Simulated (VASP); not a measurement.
# LiPb (R-3m) in VASP: notebook, part 2 of 2

VASP 6.6.1. The steps go on from the part before.

## 3. Single point, r2SCAN (strain -0.025 along x and y, +0.000 along z)

POSCAR

```
LiPb
1.0
    2.4311627768      1.4036324836      2.0626700000
   -2.4311627768      1.4036324836      2.0626700000
    0.0000000000     -2.8072649673      2.0626700000
Li Pb
1 1
Direct
    0.5000000000      0.5000000000      0.5000000000
    0.0000000000      0.0000000000      0.0000000000
```

INCAR.step1

```
PREC = Accurate
ENCUT = 520
ISMEAR = 0
SIGMA = 0.15
LREAL = F
LASPH = T
NELM = 80
NBANDS = 16
GGA = PE
ALGO = Normal
EDIFF = 1E-4
LWAVE = T
LCHARG = F
```

INCAR.step2

```
PREC = Accurate
ENCUT = 520
EDIFF = 1E-7
ISMEAR = 0
SIGMA = 0.15
LREAL = F
LASPH = T
NELM = 80
ALGO = Normal
ISIF = 2
LWAVE = F
LCHARG = F
METAGGA = R2SCAN
LMIXTAU = T
NBANDS = 16
ISTART = 1
```

KPOINTS

```
Automatic mesh
0
Gamma
  12 12 12
```

Potentials or basis: VASP PAW PBE potentials, release 64 (Li_sv, Pb_d).

Started as:

```bash
cat potpaw_PBE.64/Li_sv/POTCAR potpaw_PBE.64/Pb_d/POTCAR > POTCAR
cp INCAR.step1 INCAR
mpirun -np 1 vasp_std > vasp.out
cp INCAR.step2 INCAR
mpirun -np 1 vasp_std > vasp.out
```

OUTCAR:

```text
PREC = Accurate
   ENCUT = 520
   EDIFF = 1E-7
   ISMEAR = 0
   LREAL = F
   LASPH = T
   NELM = 80
   ISIF = 2
   METAGGA = R2SCAN
   ISTART = 1

 ion  position               nearest neighbor table
   1  0.500  0.500  0.500-   2 2.99   2 2.99   2 2.99   2 2.99   2 2.99   2 2.99   2 3.09   2 3.09

   2  0.000  0.000  0.000-   1 2.99   1 2.99   1 2.99   1 2.99   1 2.99   1 2.99   1 3.09   1 3.09

  LATTYP: Found a trigonal (rhomboedric) cell.
 ALAT       =     3.4835820825
 COS(alpha) =     0.0258945463

  Lattice vectors:

 A1 = (   2.4311627768,   1.4036324836,   2.0626700000)
 A2 = (  -2.4311627768,   1.4036324836,   2.0626700000)
 A3 = (   0.0000000000,  -2.8072649673,   2.0626700000)

Analysis of symmetry for initial positions (statically):
=====================================================================
 Subroutine PRICEL returns:
 Original cell was already a primitive cell.

 Routine SETGRP: Setting up the symmetry group for a
 trigonal (rhombohedral) supercell.

 Subroutine GETGRP returns: Found 12 space group operations
 (whereof 12 operations were pure point group operations)
 out of a pool of 12 trial point group operations.

The static configuration has the point symmetry D_3d.

Analysis of symmetry for dynamics (positions and initial velocities):
=====================================================================
 Subroutine PRICEL returns:
 Original cell was already a primitive cell.

 Routine SETGRP: Setting up the symmetry group for a
 trigonal (rhombohedral) supercell.

 Subroutine GETGRP returns: Found 12 space group operations
 (whereof 12 operations were pure point group operations)
 out of a pool of 12 trial point group operations.

The dynamic configuration has the point symmetry D_3d.

 Subroutine INISYM returns: Found 12 space group operations
 (whereof 12 operations are pure point group operations),
 and found     1 'primitive' translations

----------------------------------------------------------------------------------------

                                     Primitive cell

  volume of cell :      42.2327

  direct lattice vectors                    reciprocal lattice vectors
     2.431162777  1.403632484  2.062670000     0.205662905  0.118739534  0.161602842
    -2.431162777  1.403632484  2.062670000    -0.205662905  0.118739534  0.161602842
     0.000000000 -2.807264967  2.062670000     0.000000000 -0.237479068  0.161602842

  length of vectors
     3.483582082  3.483582082  3.483582083     0.287248648  0.287248648  0.287248648

  position of ions in fractional coordinates (direct lattice)
     0.500000000  0.500000000  0.500000000
     0.000000000  0.000000000  0.000000000

  ion indices of the primitive-cell ions
   primitive index   ion index
                 1           1
                 2           2

----------------------------------------------------------------------------------------

 KPOINTS: Automatic mesh

Automatic generation of k-mesh.
 Grid dimensions read from file:
 generate k-points for:   12   12   12

 Generating k-lattice:

  Cartesian coordinates                     Fractional coordinates (reciprocal lattice)
     0.017138575  0.009894961  0.013466903     0.083333333  0.000000000  0.000000000
    -0.017138575  0.009894961  0.013466903     0.000000000  0.083333333  0.000000000
     0.000000000 -0.019789922  0.013466903     0.000000000  0.000000000  0.083333333

  Length of vectors
     0.023937387  0.023937387  0.023937387

  Shift w.r.t. Gamma in fractional coordinates (k-lattice)
     0.000000000  0.000000000  0.000000000

 Subroutine IBZKPT returns following result:
 ===========================================

 Found    189 irreducible k-points:

 Following reciprocal coordinates:
            Coordinates               Weight
  0.000000  0.000000  0.000000      1.000000
  0.083333  0.000000 -0.000000      6.000000
  0.166667  0.000000 -0.000000      6.000000
  0.250000 -0.000000 -0.000000      6.000000
  0.333333  0.000000 -0.000000      6.000000
  0.416667 -0.000000  0.000000      6.000000
[... 16 lines left out ...]
  0.500000  0.166667 -0.000000     12.000000
 -0.416667  0.166667  0.000000     12.000000
 [... further k-points ...]
   k-points           NKPTS =    189   k-points in BZ     NKDIM =    189   number of bands    NBANDS=     16
   number of dos      NEDOS =    301   number of ions     NIONS =      2
   total plane-waves  NPLWV =  21952
   dimension x,y,z NGX =    28 NGY =   28 NGZ =   28
   dimension x,y,z NGXF=    56 NGYF=   56 NGZF=   56
   ions per type =               1   1
   NGX,Y,Z   is equivalent  to a cutoff of  13.36, 13.36, 13.36 a.u.
   NGXF,Y,Z  is equivalent  to a cutoff of  26.72, 26.72, 26.72 a.u.
 SYSTEM =  unknown system
   PREC   = accura    normal or accurate (medium, high low for compatibility)
   ISTART =      1    job   : 0-new  1-cont  2-samecut
   ICHARG =      0    charge: 1-file 2-atom 10-const
   ISPIN  =      1    spin polarized calculation?
   LNONCOLLINEAR =      F non collinear calculations
   LSORBIT =      F    spin-orbit coupling
   LASPH  =      T    aspherical Exc in radial PAW
   ENCUT  =  520.0 eV  38.22 Ry    6.18 a.u.   6.48  6.48  6.48*2*pi/ulx,y,z
   NELM   =     80;   NELMIN=  2; NELMDL=  0     # of ELM steps
   EDIFF  = 0.1E-06   stopping-criterion for ELM
   LREAL  =      F    real-space projection
   EDIFFG = 0.1E-05   stopping-criterion for IOM
   NSW    =      0    number of steps for IOM
   IBRION =     -1    ionic relax: 0-MD 1-quasi-New 2-CG
   NFREE  =      0    steps in history (QN), initial steepest desc. (CG)
   ISIF   =      2    stress and relaxation
   ISYM   =      2    0-nonsym 1-usesym 2-fastsym
   POTIM  = 0.5000    time-step for ionic-motion
   TEBEG  =    0.0;   TEEND  =   0.0 temperature during run
   PSTRESS=    0.0 pullay stress
   NELECT =      17.0000    total number of electrons
   NUPDOWN=      -1.0000    fix difference up-down
   EMIN   =  10.00;   EMAX   =-10.00  energy-range for DOS
   EFERMI =   0.00;   METHOD = LEGACY
   ISMEAR =     0;   SIGMA  =   0.15  broadening in eV -4-tet -1-fermi 0-gaus
   EFERMI_NEDOS =   21; number of points for ismear=-14 and -15
   IALGO  =     38    algorithm
   IMIX   =      4    mixing-type and parameters
     AMIX     =   0.40;   BMIX     =  1.00
     AMIX_MAG =   1.60;   BMIX_MAG =  1.00
  volume/ion in A,a.u.               =      21.12       142.50
  Fermi-wavevector in a.u.,A,eV,Ry     =   1.208764  2.284233 19.879627  1.461111
  Thomas-Fermi vector in A             =   2.344362
   LORBIT       =      0    0 simple, 1 ext, 2 COOP (PROOUT), +10 PAW based schemes
   METAGGA = R2SCAN    functional components
   LHFCALC =     F    Hartree Fock is set to
   AEXX    =    0.0000 exact exchange contribution
   IVDW    =     0    specifies the selected vdW correction
   LEPSILON=     F    determine dielectric tensor
   LRPA    =     F    only Hartree local field effects (RPA)
 non-spin polarized calculation
 Gauss-broadening in eV      SIGMA  =   0.15
  energy-cutoff  :      520.00
  volume of cell :       42.23
 maximum number of plane-waves:      1159
 NGX is ok and might be reduce to    28
   NGX = 13   NGY = 13   NGZ = 13

 number of electron      17.0000005 magnetization

 Free energy of the ion-electron system (eV)
  ---------------------------------------------------
  ext. energy  EPLUGINS =         0.00000000
  ---------------------------------------------------
  free energy    TOTEN  =       -59.30304146 eV

  energy without entropy =      -59.29351223  energy(sigma->0) =      -59.29827684

 E-fermi :   6.0119     XC(G=0): -10.4128

 val. band max:        6.0116018277   @ k =   0.5000   0.2500   0.0000
 cond. band min:       6.0224048767   @ k =  -0.3333   0.5000   0.3333
 fundamental gap:      0.0108030490
 Fermi energy:         6.0118784252

 k-point     1 :       0.0000    0.0000    0.0000
  band No.  band energies     occupation
      1     -42.5461      2.00000
      2     -11.5961      2.00000
      3     -11.5961      2.00000
      4     -11.2885      2.00000
      5     -11.2885      2.00000
      6     -11.2815      2.00000
[... 8 lines left out ...]
     15      20.4991      0.00000
     16      20.4991      0.00000
[... 419 lines left out ...]
 k-point    24 :      -0.4167    0.1667    0.0000
  band No.  band energies     occupation
      1     -42.5443      2.00000
      2     -11.5325      2.00000
      3     -11.4107      2.00000
      4     -11.3752      2.00000
      5     -11.3147      2.00000
      6     -11.3011      2.00000
[... 8 lines left out ...]
     15      18.0505      0.00000
     16      18.9448      0.00000

 [... further k-points ...]
[... 5 lines left out ...]
  --------------------------------------------------------------------------------------
  -------------------------------------------------------------------------------------
  Total        0.6468612      0.6468612      0.2857582     -0.0000000     -0.0000000      0.0000000
  in kB       24.5399267     24.5399267     10.8407888     -0.0000000     -0.0000000      0.0000000
  external PRESSURE =      19.9735474 kB  Pullay stress =       0.0000000 kB

 VOLUME and BASIS-vectors are now :
 -----------------------------------------------------------------------------
  energy-cutoff  :      520.00
  volume of cell :       42.23
      direct lattice vectors                 reciprocal lattice vectors
     2.431162777  1.403632484  2.062670000     0.205662905  0.118739534  0.161602842
    -2.431162777  1.403632484  2.062670000    -0.205662905  0.118739534  0.161602842
     0.000000000 -2.807264967  2.062670000     0.000000000 -0.237479068  0.161602842

 POSITION                                       TOTAL-FORCE (eV/Angst)
 -----------------------------------------------------------------------------------
      0.00000     -0.00000      3.09400        -0.000000      0.000000     -0.000000
      0.00000      0.00000      0.00000         0.000000      0.000000      0.000000
 -----------------------------------------------------------------------------------
    total drift:                               -0.000000     -0.000000      0.000000

  FREE ENERGIE OF THE ION-ELECTRON SYSTEM (eV)
  ---------------------------------------------------
  free  energy   TOTEN  =       -59.3030414569 eV

  energy  without entropy=      -59.2935122268  energy(sigma->0) =      -59.29827684
```

OUTCAR.step1:

```text
PREC = Accurate
   ENCUT = 520
   ISMEAR = 0
   LREAL = F
   LASPH = T
[... 679 lines left out ...]
 -----------------------------------------------------------------------------------
      0.00000     -0.00000      3.09400        -0.000000      0.000000      0.000000
      0.00000      0.00000      0.00000         0.000000      0.000000     -0.000000
 -----------------------------------------------------------------------------------
    total drift:                               -0.000000     -0.000000      0.000000

  FREE ENERGIE OF THE ION-ELECTRON SYSTEM (eV)
  ---------------------------------------------------
  free  energy   TOTEN  =        -5.9828930747 eV

  energy  without entropy=       -5.9730769718  energy(sigma->0) =       -5.97798502
```

Run time: 5.5 min. Hardware: 1 thread of Intel Xeon Platinum 8488C (Sapphire Rapids), shared host; peak memory 0.26 GiB.

Results:

* Free energy: -59.3030 eV
* Band gap on the k mesh: zero (an odd number of electrons rules out a gap without spin polarisation)

Levels at points of the mesh, in eV from the Fermi level:
```csv
k point,band 6,band 7,band 8,band 9,band 10,band 11,band 12,band 13
"(0.00, 0.00, 0.00)",-17.29,-11.39,2.34,2.34,2.66,6.76,6.87,6.87
"(0.50, 0.00, 0.00)",-17.29,-9.63,-4.46,4.86,5.05,6.88,8.04,8.32
"(0.50, 0.50, 0.00)",-17.15,-7.64,-3.30,-3.09,2.70,7.01,9.31,9.98
"(0.50, 0.50, 0.50)",-17.14,-5.77,-1.08,-0.74,-0.74,2.60,2.90,2.90
```

Caveat: the cell differs from its parent crystal (strain -0.025 along x and y, +0.000 along z); the cutoff is under 1.25 times the usual one of these potentials, so pressure, stress and relaxed cells hold a basis-set (Pulay) error; the PAW data sets were made with another functional, which shifts forces and pressure a little; spin-orbit coupling is left out, which moves the levels of the heavy elements.

## 4. Single point, r2SCAN (strain +0.000 along x and y, -0.025 along z)

POSCAR

```
LiPb
1.0
    2.4935002839      1.4396230601      2.0111032500
   -2.4935002839      1.4396230601      2.0111032500
    0.0000000000     -2.8792461203      2.0111032500
Li Pb
1 1
Direct
    0.5000000000      0.5000000000      0.5000000000
    0.0000000000      0.0000000000      0.0000000000
```

INCAR.step1 is that of step 3.

INCAR.step2, as its differences from that of step 3:

```diff
@@ -2,3 +2,3 @@
 ENCUT = 520
-EDIFF = 1E-7
+EDIFF = 1E-6
 ISMEAR = 0
```

KPOINTS

```
regular mesh
0
Gamma
  12 12 12
```

Potentials or basis: VASP PAW PBE potentials, release 64 (Li_sv, Pb_d).

Started as:

```bash
cat potpaw_PBE.64/Li_sv/POTCAR potpaw_PBE.64/Pb_d/POTCAR > POTCAR
cp INCAR.step1 INCAR
mpirun -np 1 vasp_std > vasp.out
cp INCAR.step2 INCAR
mpirun -np 1 vasp_std > vasp.out
```

OUTCAR:

```text
PREC = Accurate
   ENCUT = 520
   EDIFF = 1E-6
   ISMEAR = 0
   LREAL = F
   LASPH = T
   NELM = 80
   ISIF = 2
   METAGGA = R2SCAN
   ISTART = 1

 ion  position               nearest neighbor table
   1  0.500  0.500  0.500-   2 3.02   2 3.02   2 3.05   2 3.05   2 3.05   2 3.05   2 3.05   2 3.05

   2  0.000  0.000  0.000-   1 3.02   1 3.02   1 3.05   1 3.05   1 3.05   1 3.05   1 3.05   1 3.05

  LATTYP: Found a trigonal (rhomboedric) cell.
 ALAT       =     3.5120641371
 COS(alpha) =    -0.0081472341

  Lattice vectors:

 A1 = (   2.4935002839,   1.4396230601,   2.0111032500)
 A2 = (  -2.4935002839,   1.4396230601,   2.0111032500)
 A3 = (   0.0000000000,  -2.8792461203,   2.0111032500)

Analysis of symmetry for initial positions (statically):
=====================================================================
 Subroutine PRICEL returns:
 Original cell was already a primitive cell.

 Routine SETGRP: Setting up the symmetry group for a
 trigonal (rhombohedral) supercell.

[... 159 lines left out ...]
 Free energy of the ion-electron system (eV)
  ---------------------------------------------------
  ext. energy  EPLUGINS =         0.00000000
  ---------------------------------------------------
  free energy    TOTEN  =       -59.31829430 eV

  energy without entropy =      -59.30976696  energy(sigma->0) =      -59.31403063

 E-fermi :   5.7739     XC(G=0): -10.2927

 val. band max:        5.7680441987   @ k =   0.5000   0.2500   0.0000
 cond. band min:       5.8275494279   @ k =   0.1667   0.0833   0.0000
 fundamental gap:      0.0595052292
 Fermi energy:         5.7738505187

 k-point     1 :       0.0000    0.0000    0.0000
  band No.  band energies     occupation
      1     -42.7961      2.00000
      2     -11.7976      2.00000
      3     -11.7976      2.00000
      4     -11.5116      2.00000
      5     -11.5093      2.00000
      6     -11.5093      2.00000
[... 433 lines left out ...]
      3     -11.6263      2.00000
      4     -11.5929      2.00000
      5     -11.5333      2.00000
      6     -11.5245      2.00000
[... 8 lines left out ...]
     15      17.3262      0.00000
     16      19.0166      0.00000

 [... further k-points ...]
[... 5 lines left out ...]
  --------------------------------------------------------------------------------------
  -------------------------------------------------------------------------------------
  Total        0.1822903      0.1822903      0.3451686      0.0000000     -0.0000000      0.0000000
  in kB        6.7426470      6.7426470     12.7672713      0.0000000     -0.0000000      0.0000000
  external PRESSURE =       8.7508551 kB  Pullay stress =       0.0000000 kB

 VOLUME and BASIS-vectors are now :
 -----------------------------------------------------------------------------
  energy-cutoff  :      520.00
  volume of cell :       43.32
      direct lattice vectors                 reciprocal lattice vectors
     2.493500284  1.439623060  2.011103250     0.200521333  0.115771045  0.165746504
    -2.493500284  1.439623060  2.011103250    -0.200521333  0.115771045  0.165746504
     0.000000000 -2.879246120  2.011103250     0.000000000 -0.231542091  0.165746504

 POSITION                                       TOTAL-FORCE (eV/Angst)
 -----------------------------------------------------------------------------------
      0.00000     -0.00000      3.01665        -0.000000      0.000000      0.000000
      0.00000      0.00000      0.00000         0.000000     -0.000000     -0.000000
 -----------------------------------------------------------------------------------
    total drift:                               -0.000000     -0.000000      0.000000

  FREE ENERGIE OF THE ION-ELECTRON SYSTEM (eV)
  ---------------------------------------------------
  free  energy   TOTEN  =       -59.3182942962 eV

  energy  without entropy=      -59.3097669649  energy(sigma->0) =      -59.31403063
```

OUTCAR.step1:

```text
PREC = Accurate
   ENCUT = 520
   ISMEAR = 0
   LREAL = F
   LASPH = T
[... 679 lines left out ...]
 -----------------------------------------------------------------------------------
      0.00000     -0.00000      3.01665        -0.000000     -0.000000      0.000000
      0.00000      0.00000      0.00000         0.000000      0.000000     -0.000000
 -----------------------------------------------------------------------------------
    total drift:                               -0.000000     -0.000000      0.000000

  FREE ENERGIE OF THE ION-ELECTRON SYSTEM (eV)
  ---------------------------------------------------
  free  energy   TOTEN  =        -6.0040730922 eV

  energy  without entropy=       -5.9946893488  energy(sigma->0) =       -5.99938122
```

Run time: 4.5 min. Hardware: 1 thread of Intel Xeon Platinum 8488C (Sapphire Rapids), shared host; peak memory 0.26 GiB.

Results:

* Free energy: -59.3183 eV
* Band gap on the k mesh: zero (an odd number of electrons rules out a gap without spin polarisation)

Levels at points of the mesh, in eV from the Fermi level:
```tsv
k point	band 6	band 7	band 8	band 9	band 10	band 11	band 12	band 13
(0.00, 0.00, 0.00)	-17.28	-11.25	2.34	2.45	2.45	6.50	6.79	6.79
(0.50, 0.00, 0.00)	-17.28	-9.55	-4.36	4.82	4.88	6.75	8.06	8.10
(0.50, 0.50, 0.00)	-17.14	-7.64	-3.14	-3.07	2.66	6.91	9.36	9.74
(0.50, 0.50, 0.50)	-17.13	-5.85	-0.86	-0.86	-0.76	2.75	2.75	2.86
```

Caveat: the cell differs from its parent crystal (strain +0.000 along x and y, -0.025 along z); the cutoff is under 1.25 times the usual one of these potentials, so pressure, stress and relaxed cells hold a basis-set (Pulay) error; the PAW data sets were made with another functional, which shifts forces and pressure a little; spin-orbit coupling is left out, which moves the levels of the heavy elements.

## 5. Summary

```csv
cell,gap on the mesh (eV)
"a = 3.483 Å, angles 91.4°, 2 atoms",none
"a = 3.484 Å, angles 88.5°, 2 atoms",none
"a = 3.512 Å, angles 90.5°, 2 atoms",none
```

Alike in all rows: task single point; level r2SCAN; potentials or basis VASP PAW PBE potentials, release 64 (Li_sv, Pb_d); no spin polarisation; k mesh 12 × 12 × 12; cutoff (eV) 520; smearing gaussian 0.15 eV.

Caveats: the cutoff is under 1.25 times the usual one of these potentials, so pressure, stress and relaxed cells hold a basis-set (Pulay) error; the PAW data sets were made with another functional, which shifts forces and pressure a little; spin-orbit coupling is left out, which moves the levels of the heavy elements.

Total energies depend on the potentials used, so only differences within one code and one set of settings carry meaning.

The gap in the log of VASP goes by the Fermi energy; the results here count the filled bands.